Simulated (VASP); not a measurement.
# AlRh in VASP: a series of runs, part 2 of 2

VASP 6.6.1. Earlier steps stand in the parts before.

**4. Electric field gradients, r2SCAN (volume scaled by 0.95)**

The input, POSCAR:

```
AlRh
1.0
    2.9268496267      0.0000000000      0.0000000000
    0.0000000000      2.9268496267      0.0000000000
    0.0000000000      0.0000000000      2.9268496267
Al Rh
1 1
Direct
    0.0000000000      0.0000000000      0.0000000000
    0.5000000000      0.5000000000      0.5000000000
```

The input, INCAR.step1:

```
SYSTEM = AlRh
PREC = Accurate
ENCUT = 520
ISMEAR = -1
SIGMA = 0.03
LREAL = .FALSE.
LASPH = .TRUE.
NELM = 60
NBANDS = 16
GGA = PE
ALGO = Normal
EDIFF = 1E-4
LWAVE = .TRUE.
LCHARG = .FALSE.
```

The input, INCAR.step2:

```
SYSTEM = AlRh
PREC = Accurate
ENCUT = 520
EDIFF = 1E-8
ISMEAR = -1
SIGMA = 0.03
LREAL = .FALSE.
LASPH = .TRUE.
NELM = 60
ALGO = Normal
ISIF = 2
LWAVE = .FALSE.
LCHARG = .FALSE.
METAGGA = R2SCAN
LMIXTAU = .TRUE.
LEFG = .TRUE.
NBANDS = 16
ISTART = 1
```

The input, KPOINTS:

```
Automatic mesh
0
G
  11 11 11
  0 0 0
```

Potentials or basis: VASP PAW PBE potentials, release 64 (Al, Rh_pv).

Launch:

```bash
$ cat potpaw_PBE.64/Al/POTCAR potpaw_PBE.64/Rh_pv/POTCAR > POTCAR
$ cp INCAR.step1 INCAR
$ mpirun -np 1 vasp_std > vasp.out
$ cp INCAR.step2 INCAR
$ mpirun -np 1 vasp_std > vasp.out
```

OUTCAR:

```text
SYSTEM = AlRh
   PREC = Accurate
   ENCUT = 520
   EDIFF = 1E-8
   ISMEAR = -1
   LREAL = .FALSE.
   LASPH = .TRUE.
   NELM = 60
   ISIF = 2
   METAGGA = R2SCAN
   ISTART = 1

 ion  position               nearest neighbor table
   1  0.000  0.000  0.000-   2 2.53   2 2.53   2 2.53   2 2.53   2 2.53   2 2.53   2 2.53   2 2.53

   2  0.500  0.500  0.500-   1 2.53   1 2.53   1 2.53   1 2.53   1 2.53   1 2.53   1 2.53   1 2.53

  LATTYP: Found a simple cubic cell.
 ALAT       =     2.9268496267

  Lattice vectors:

[... 668 lines left out ...]

  FREE ENERGIE OF THE ION-ELECTRON SYSTEM (eV)
  ---------------------------------------------------
  free  energy   TOTEN  =       -33.1693340178 eV

  energy  without entropy=      -33.1670364794  energy(sigma->0) =      -33.16818525

 Electric field gradients (V/A^2)
---------------------------------------------------------------------
 ion       V_xx      V_yy      V_zz      V_xy      V_xz      V_yz
---------------------------------------------------------------------
   1       0.000    -0.000     0.000    -0.000     0.000     0.000
   2       0.000    -0.000     0.000    -0.000    -0.000     0.000
---------------------------------------------------------------------

 Electric field gradients after diagonalization (V/A^2)
 (convention: |V_zz| > |V_xx| > |V_yy|)
----------------------------------------------------------------------
 ion       V_xx      V_yy      V_zz     asymmetry (V_yy - V_xx)/ V_zz
----------------------------------------------------------------------
   1       0.000    -0.000     0.000      -0.089
   2       0.000    -0.000     0.000      -0.629
----------------------------------------------------------------------

           NMR quadrupolar parameters

 Cq : quadrupolar parameter    Cq=e*Q*V_zz/h
 eta: asymmetry parameters     (V_yy - V_xx)/ V_zz
 Q  : nuclear electric quadrupole moment in mb (millibarn)
----------------------------------------------------------------------
 ion       Cq(MHz)       eta       Q (mb)
----------------------------------------------------------------------
   1       0.000      -0.089       1.000
   2       0.000      -0.629       1.000
----------------------------------------------------------------------
```

OUTCAR.step1:

```text
SYSTEM = AlRh
   PREC = Accurate
   ENCUT = 520
   ISMEAR = -1
   LREAL = .FALSE.
   LASPH = .TRUE.
[... 678 lines left out ...]
      0.00000      0.00000      0.00000         0.000000      0.000000      0.000000
      1.46342      1.46342      1.46342         0.000000      0.000000      0.000000
 -----------------------------------------------------------------------------------
    total drift:                                0.000000     -0.000000     -0.000000

  FREE ENERGIE OF THE ION-ELECTRON SYSTEM (eV)
  ---------------------------------------------------
  free  energy   TOTEN  =       -13.0566214848 eV

  energy  without entropy=      -13.0544373628  energy(sigma->0) =      -13.05552942
```

It took 92 s on 1 thread of Intel Xeon 8259CL, shared host; peak memory 0.16 GiB.

Results:

| Quantity | Value |
| --- | --- |
| Free energy | -33.1693 eV |
| Pressure | 12.7 GPa |
| Band gap on the k mesh | zero (band 9 reaches 14.54 eV, above the bottom of band 10 at 12.05 eV) |

Caveat: the cell differs from its parent crystal (volume scaled by 0.95); without QUAD_EFG the Cq values of the log hold for a quadrupole moment of 1 mb, not for the nuclei; the PAW data sets were made with another functional, which shifts forces and pressure a little.

**5. Electric field gradients, r2SCAN**

This run uses another cell than the first one, of 13.20 Å³/atom, 1.031 times its volume.

The input, POSCAR:

```
AlRh
1.0
    2.9773224700      0.0000000000      0.0000000000
    0.0000000000      2.9773224700      0.0000000000
    0.0000000000      0.0000000000      2.9773224700
Al Rh
1 1
Direct
    0.0000000000      0.0000000000      0.0000000000
    0.5000000000      0.5000000000      0.5000000000
```

The input, INCAR.step1:

```
ALGO     = Normal         # electronic algorithm
EDIFF    = 1E-4           # SCF threshold, eV
ENCUT    = 520            # plane-wave cutoff, eV
GGA      = PE             # functional
ISMEAR   = -1             # smearing method
LASPH    = T              # aspherical terms in the spheres
LCHARG   = F              # write CHGCAR
LREAL    = F              # projectors in reciprocal space
LWAVE    = T              # write WAVECAR
NBANDS   = 16             # bands
NELM     = 80             # most SCF steps
PREC     = Accurate       # precision mode
SIGMA    = 0.03           # smearing width, eV
```

The input, INCAR.step2:

```
ALGO     = Normal         # electronic algorithm
EDIFF    = 1E-8           # SCF threshold, eV
ENCUT    = 520            # plane-wave cutoff, eV
ISIF     = 2              # what is computed and relaxed
ISMEAR   = -1             # smearing method
ISTART   = 1            
LASPH    = T              # aspherical terms in the spheres
LCHARG   = F              # write CHGCAR
LEFG     = T            
LMIXTAU  = T            
LREAL    = F              # projectors in reciprocal space
LWAVE    = F              # write WAVECAR
METAGGA  = R2SCAN         # meta-GGA
NBANDS   = 16             # bands
NELM     = 80             # most SCF steps
PREC     = Accurate       # precision mode
SIGMA    = 0.03           # smearing width, eV
```

The input, KPOINTS:

```
k-points
0
Gamma
  11 11 11
```

Potentials or basis: VASP PAW PBE potentials, release 64 (Al, Rh_pv).

Launch:

```bash
$ cat potpaw_PBE.64/Al/POTCAR potpaw_PBE.64/Rh_pv/POTCAR > POTCAR
$ cp INCAR.step1 INCAR
$ mpirun -np 1 vasp_std > vasp.out
$ cp INCAR.step2 INCAR
$ mpirun -np 1 vasp_std > vasp.out
```

OUTCAR:

```text
EDIFF = 1E-8
   ENCUT = 520
   ISIF = 2
   ISMEAR = -1
   ISTART = 1
   LASPH = T
   LREAL = F
   METAGGA = R2SCAN
   NELM = 80
   PREC = Accurate

 ion  position               nearest neighbor table
   1  0.000  0.000  0.000-   2 2.58   2 2.58   2 2.58   2 2.58   2 2.58   2 2.58   2 2.58   2 2.58

   2  0.500  0.500  0.500-   1 2.58   1 2.58   1 2.58   1 2.58   1 2.58   1 2.58   1 2.58   1 2.58

  LATTYP: Found a simple cubic cell.
 ALAT       =     2.9773224700

  Lattice vectors:

 A1 = (   2.9773224700,   0.0000000000,   0.0000000000)
 A2 = (   0.0000000000,   2.9773224700,   0.0000000000)
 A3 = (   0.0000000000,   0.0000000000,   2.9773224700)

Analysis of symmetry for initial positions (statically):
=====================================================================
 Subroutine PRICEL returns:
 Original cell was already a primitive cell.

 Routine SETGRP: Setting up the symmetry group for a
 simple cubic supercell.

 Subroutine GETGRP returns: Found 48 space group operations
[... 645 lines left out ...]
     2.977322470  0.000000000  0.000000000     0.335872251  0.000000000  0.000000000
     0.000000000  2.977322470  0.000000000     0.000000000  0.335872251  0.000000000
     0.000000000  0.000000000  2.977322470     0.000000000  0.000000000  0.335872251

 POSITION                                       TOTAL-FORCE (eV/Angst)
 -----------------------------------------------------------------------------------
      0.00000      0.00000      0.00000         0.000000      0.000000      0.000000
      1.48866      1.48866      1.48866         0.000000      0.000000      0.000000
 -----------------------------------------------------------------------------------
    total drift:                                0.000000     -0.000000     -0.000000

  FREE ENERGIE OF THE ION-ELECTRON SYSTEM (eV)
  ---------------------------------------------------
  free  energy   TOTEN  =       -33.2206264451 eV

  energy  without entropy=      -33.2184071813  energy(sigma->0) =      -33.21951681

 Electric field gradients (V/A^2)
---------------------------------------------------------------------
 ion       V_xx      V_yy      V_zz      V_xy      V_xz      V_yz
---------------------------------------------------------------------
   1       0.000    -0.000     0.000     0.000    -0.000     0.000
   2      -0.000    -0.000    -0.000    -0.000     0.000     0.000
---------------------------------------------------------------------

 Electric field gradients after diagonalization (V/A^2)
 (convention: |V_zz| > |V_xx| > |V_yy|)
----------------------------------------------------------------------
 ion       V_xx      V_yy      V_zz     asymmetry (V_yy - V_xx)/ V_zz
----------------------------------------------------------------------
   1       0.000    -0.000     0.000      -0.389
   2      -0.000    -0.000    -0.000      -0.621
----------------------------------------------------------------------

           NMR quadrupolar parameters

 Cq : quadrupolar parameter    Cq=e*Q*V_zz/h
 eta: asymmetry parameters     (V_yy - V_xx)/ V_zz
 Q  : nuclear electric quadrupole moment in mb (millibarn)
----------------------------------------------------------------------
 ion       Cq(MHz)       eta       Q (mb)
----------------------------------------------------------------------
   1       0.000      -0.389       1.000
   2      -0.000      -0.621       1.000
----------------------------------------------------------------------
```

OUTCAR.step1:

```text
EDIFF = 1E-4
   ENCUT = 520
   GGA = PE
   ISMEAR = -1
   LASPH = T
   LREAL = F
[... 676 lines left out ...]
 -----------------------------------------------------------------------------------
      0.00000      0.00000      0.00000         0.000000      0.000000      0.000000
      1.48866      1.48866      1.48866         0.000000      0.000000      0.000000
 -----------------------------------------------------------------------------------
    total drift:                                0.000000     -0.000000     -0.000000

  FREE ENERGIE OF THE ION-ELECTRON SYSTEM (eV)
  ---------------------------------------------------
  free  energy   TOTEN  =       -13.1481532566 eV

  energy  without entropy=      -13.1460268605  energy(sigma->0) =      -13.14709006
```

OSZICAR.step1:

```text
N       E                     dE             d eps       ncg     rms          rms(c)
DAV:   1     0.135922728059E+03    0.13592E+03   -0.10451E+04  1808   0.112E+03
DAV:   2    -0.113847718246E+02   -0.14731E+03   -0.14099E+03  2016   0.323E+02
DAV:   3    -0.136536348032E+02   -0.22689E+01   -0.22652E+01  2184   0.430E+01
DAV:   4    -0.136704885146E+02   -0.16854E-01   -0.16853E-01  2160   0.386E+00
DAV:   5    -0.136707782610E+02   -0.28975E-03   -0.28974E-03  2240   0.505E-01    0.101E+01
DAV:   6    -0.132655724801E+02    0.40521E+00   -0.20807E+00  1912   0.167E+01    0.257E+00
DAV:   7    -0.131651053632E+02    0.10047E+00   -0.23827E-01  1928   0.590E+00    0.213E+00
DAV:   8    -0.131484393877E+02    0.16666E-01   -0.16226E-02  2136   0.963E-01    0.244E-01
DAV:   9    -0.131481656946E+02    0.27369E-03   -0.54359E-04  2232   0.222E-01    0.114E-01
DAV:  10    -0.131481532566E+02    0.12438E-04   -0.32107E-05  1200   0.684E-02
   1 F= -.13148153E+02 E0= -.13147090E+02  d E =-.212640E-02
```

Wall time 2 min (1 thread of Intel Xeon 8259CL, shared host); peak memory 0.16 GiB.

Results:

- Free energy: -33.2206 eV
- Pressure: 0.3 GPa
- Band gap on the k mesh: zero (band 9 reaches 13.68 eV, above the bottom of band 10 at 11.22 eV)

Caveat: without QUAD_EFG the Cq values of the log hold for a quadrupole moment of 1 mb, not for the nuclei; the PAW data sets were made with another functional, which shifts forces and pressure a little.

**6. Electric field gradients, r2SCAN (volume scaled by 1.05)**

The input, POSCAR:

```
AlRh
1.0
    3.0261397116      0.0000000000      0.0000000000
    0.0000000000      3.0261397116      0.0000000000
    0.0000000000      0.0000000000      3.0261397116
Al Rh
1 1
Direct
    0.0000000000      0.0000000000      0.0000000000
    0.5000000000      0.5000000000      0.5000000000
```

The input, INCAR.step1:

```
SYSTEM = AlRh
PREC     = Accurate       ! precision mode
ENCUT    = 520            ! plane-wave cutoff, eV
ISMEAR   = -1             ! smearing method
SIGMA    = 0.03           ! smearing width, eV
LREAL    = .FALSE.        ! projectors in reciprocal space
LASPH    = .TRUE.         ! aspherical terms in the spheres
NELM     = 80             ! most SCF steps
NBANDS   = 16             ! bands
GGA      = PE             ! functional
ALGO     = Normal         ! electronic algorithm
EDIFF    = 1E-4           ! SCF threshold, eV
LWAVE    = .TRUE.         ! write WAVECAR
LCHARG   = .FALSE.        ! write CHGCAR
```

The input, INCAR.step2:

```
SYSTEM = AlRh
PREC     = Accurate       ! precision mode
ENCUT    = 520            ! plane-wave cutoff, eV
EDIFF    = 1E-8           ! SCF threshold, eV
ISMEAR   = -1             ! smearing method
SIGMA    = 0.03           ! smearing width, eV
LREAL    = .FALSE.        ! projectors in reciprocal space
LASPH    = .TRUE.         ! aspherical terms in the spheres
NELM     = 80             ! most SCF steps
ALGO     = Normal         ! electronic algorithm
ISIF     = 2              ! what is computed and relaxed
LWAVE    = .FALSE.        ! write WAVECAR
LCHARG   = .FALSE.        ! write CHGCAR
METAGGA  = R2SCAN         ! meta-GGA
LMIXTAU  = .TRUE.       
LEFG     = .TRUE.       
NBANDS   = 16             ! bands
ISTART   = 1
```

The input, KPOINTS:

```
Automatic mesh
0
G
  11 11 11
  0 0 0
```

Potentials or basis: VASP PAW PBE potentials, release 64 (Al, Rh_pv).

Launch:

```bash
$ cat potpaw_PBE.64/Al/POTCAR potpaw_PBE.64/Rh_pv/POTCAR > POTCAR
$ cp INCAR.step1 INCAR
$ mpirun -np 1 vasp_std > vasp.out
$ cp INCAR.step2 INCAR
$ mpirun -np 1 vasp_std > vasp.out
```

OUTCAR:

```text
SYSTEM = AlRh
   PREC = Accurate
   ENCUT = 520
   EDIFF = 1E-8
   ISMEAR = -1
   LREAL = .FALSE.
   LASPH = .TRUE.
   NELM = 80
   ISIF = 2
   METAGGA = R2SCAN
   ISTART = 1

 ion  position               nearest neighbor table
   1  0.000  0.000  0.000-   2 2.62   2 2.62   2 2.62   2 2.62   2 2.62   2 2.62   2 2.62   2 2.62

   2  0.500  0.500  0.500-   1 2.62   1 2.62   1 2.62   1 2.62   1 2.62   1 2.62   1 2.62   1 2.62

  LATTYP: Found a simple cubic cell.
 ALAT       =     3.0261397116

  Lattice vectors:

[... 668 lines left out ...]

  FREE ENERGIE OF THE ION-ELECTRON SYSTEM (eV)
  ---------------------------------------------------
  free  energy   TOTEN  =       -33.1821351728 eV

  energy  without entropy=      -33.1799524896  energy(sigma->0) =      -33.18104383

 Electric field gradients (V/A^2)
---------------------------------------------------------------------
 ion       V_xx      V_yy      V_zz      V_xy      V_xz      V_yz
---------------------------------------------------------------------
   1       0.000     0.000     0.000     0.000    -0.000     0.000
   2       0.000     0.000    -0.000    -0.000    -0.000    -0.000
---------------------------------------------------------------------

 Electric field gradients after diagonalization (V/A^2)
 (convention: |V_zz| > |V_xx| > |V_yy|)
----------------------------------------------------------------------
 ion       V_xx      V_yy      V_zz     asymmetry (V_yy - V_xx)/ V_zz
----------------------------------------------------------------------
   1       0.000     0.000     0.000      -0.158
   2       0.000     0.000    -0.000       0.648
----------------------------------------------------------------------

           NMR quadrupolar parameters

 Cq : quadrupolar parameter    Cq=e*Q*V_zz/h
 eta: asymmetry parameters     (V_yy - V_xx)/ V_zz
 Q  : nuclear electric quadrupole moment in mb (millibarn)
----------------------------------------------------------------------
 ion       Cq(MHz)       eta       Q (mb)
----------------------------------------------------------------------
   1       0.000      -0.158       1.000
   2      -0.000       0.648       1.000
----------------------------------------------------------------------
```

It took 2.1 min on 1 thread of Intel Xeon 8259CL, shared host; peak memory 0.16 GiB.

What came out:

```
Free energy            : -33.1821 eV
Pressure               : -9.2 GPa
Band gap on the k mesh : zero (band 9 reaches 12.88 eV, above the bottom of band 10 at 10.48 eV)
```

Caveat: the cell differs from its parent crystal (volume scaled by 1.05); without QUAD_EFG the Cq values of the log hold for a quadrupole moment of 1 mb, not for the nuclei; the PAW data sets were made with another functional, which shifts forces and pressure a little.

**7. The runs side by side**

```csv
cell,gap on the mesh (eV),pressure (GPa)
"a = 2.933, b = 2.933, c = 2.977 Å, 2 atoms",none,7.3
"a = 3.039, b = 3.039, c = 2.858 Å, 2 atoms",none,0.9
"a = 2.927 Å, 2 atoms",none,12.7
"a = 2.977 Å, 2 atoms",none,0.3
"a = 3.026 Å, 2 atoms",none,-9.2
```

Alike in all rows: task electric field gradients; level r2SCAN; potentials or basis VASP PAW PBE potentials, release 64 (Al, Rh_pv); no spin polarisation; k mesh 11 × 11 × 11; cutoff (eV) 520; smearing fermi-dirac 0.03 eV.

Caveats: the PAW data sets were made with another functional, which shifts forces and pressure a little.

Total energies depend on the potentials used, so only differences within one code and one set of settings carry meaning.
